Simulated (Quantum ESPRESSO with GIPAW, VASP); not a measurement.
# How well two GIPAW programs agree on 19F shifts

Calculated isotropic shieldings of 19F with PBE on the same structures, by gipaw.x (a patched development version of Quantum ESPRESSO, pslibrary recipes); cores included, no shape term, no spin-orbit coupling.

| crystal and site | σ gipaw.x (ppm) |
| --- | --- |
| NaF (Fm-3m), F2 | 386.2 |
| LiF (Fm-3m), F1 | 361.9 |
| MgF2 (P4_2/mnm), F3 | 354.9 |
| ZnF2 (P4_2/mnm), F3 | 345.3 |
| CdF2 (Fm-3m), F2 | 336.5 |
| KF (Fm-3m), F2 | 259.0 |
| CaF2 (Fm-3m), F2 | 212.3 |
| BaF2 (Fm-3m), F2 | 138.4 |

**Question.** What does VASP (LCHIMAG, its recommended PAW datasets) give for the same sites?

| crystal and site | σ VASP (ppm) | VASP less gipaw.x (ppm) | VASP dataset |
| --- | --- | --- | --- |
| NaF (Fm-3m), F2 | 385.3 | -0.9 | F |
| LiF (Fm-3m), F1 | 361.2 | -0.7 | F |
| MgF2 (P4_2/mnm), F3 | 353.7 | -1.2 | F |
| ZnF2 (P4_2/mnm), F3 | 344.5 | -0.8 | F |
| CdF2 (Fm-3m), F2 | 334.6 | -1.9 | F |
| KF (Fm-3m), F2 | 257.2 | -1.9 | F |
| CaF2 (Fm-3m), F2 | 210.3 | -2.0 | F |
| BaF2 (Fm-3m), F2 | 142.6 | +4.2 | F |

VASP lies -0.6 ppm from gipaw.x on average, with a scatter of 1.9 ppm r.m.s. over a range of 248 ppm; a straight line through the pairs has slope 0.986. The farthest from the mean is BaF2 (Fm-3m), F2, by +4.8 ppm.

Measured cost of this study's runs, whether or not they are used above (PBE), on shared hosts:

| program | run | formula | atoms | k-mesh | cutoff | hardware | runs | wall time |
| --- | --- | --- | --- | --- | --- | --- | --- | --- |
| Quantum ESPRESSO's pw.x | SCF | various | 2 to 6 | 6×6×6 to 11×11×11 | 55 Ry | 4 MPI ranks of Arm Neoverse V1 | 4 | 6.8 to 27 s each |
| Quantum ESPRESSO's gipaw.x | NMR shieldings | various | 2 to 6 | 5×5×7 to 11×11×11 | 55 Ry to 65 Ry | 4 MPI ranks of Arm Neoverse V1 | 5 | 57 s to 5.8 min each |
| VASP | NMR shieldings and field gradients | ZnF2; BaF2 | 3 to 6 | 6×6×6 to 6×6×8 | 560 eV | 2 MPI ranks of Intel Xeon Platinum 8259CL at 2.50GHz (Skylake/Cascade Lake) | 2 | not given |
| VASP | NMR shieldings and field gradients | CdF2 | 3 | 8×8×8 | 560 eV | 4 MPI ranks of AMD EPYC 7R43 (Zen 3) | 1 | not given |
| Quantum ESPRESSO | SCF | MgF2 | 6 | 5×5×7 | 65 Ry | 4 MPI ranks of Arm Neoverse V1 | 1 | 13 s |
| VASP | NMR shieldings and field gradients | MgF2; CaF2 | 3 to 6 | 4×4×8 to 6×6×6 | 560 eV | 2 MPI ranks of AMD EPYC 7R43 (Zen 3) | 2 | not given |
| Quantum ESPRESSO's pw.x | SCF | CaF2 | 3 | 7×7×7 | 55 Ry | 4 MPI ranks of Arm Neoverse N1 | 1 | 16 s |
| Quantum ESPRESSO's gipaw.x | NMR shieldings | CaF2 | 3 | 7×7×7 | 55 Ry | 4 MPI ranks of Arm Neoverse N1 | 1 | 1.8 min |
| Quantum ESPRESSO's pw.x | SCF | NaF | 2 | 8×8×8 | 75 Ry | 4 MPI ranks of AMD EPYC 9R45 (Zen 5) | 1 | 4.1 s |
| Quantum ESPRESSO's gipaw.x | NMR shieldings | NaF | 2 | 8×8×8 | 75 Ry | 4 MPI ranks of AMD EPYC 9R45 (Zen 5) | 1 | 30 s |
| VASP | NMR shieldings and field gradients | NaF; LiF | 2 | 8×8×8 | 560 eV to 700 eV | 2 MPI ranks of Intel Xeon 6975P-C (Granite Rapids) | 2 | not given |
| Quantum ESPRESSO | SCF | LiF | 2 | 11×11×11 | 55 Ry | 4 MPI ranks of Intel Xeon at 2.70GHz | 1 | 6.2 s |
| Quantum ESPRESSO's gipaw.x | NMR shieldings | LiF | 2 | 11×11×11 | 55 Ry | 4 MPI ranks of Intel Xeon at 2.70GHz | 1 | 44 s |
| VASP | NMR shieldings and field gradients | KF | 2 | 6×6×6 | 560 eV | 4 MPI ranks of Intel Xeon 6975P-C (Granite Rapids) | 1 | not given |

Each time is that of one step. Some steps read the files of earlier runs, which need not all be listed here.

[Hosts, paths, dates, database ids (printed as entryN), source tags and the programs' standing remarks are cut or masked in the printed files.]

[This study's Quantum ESPRESSO runs used a patched development version (8.0dev).]
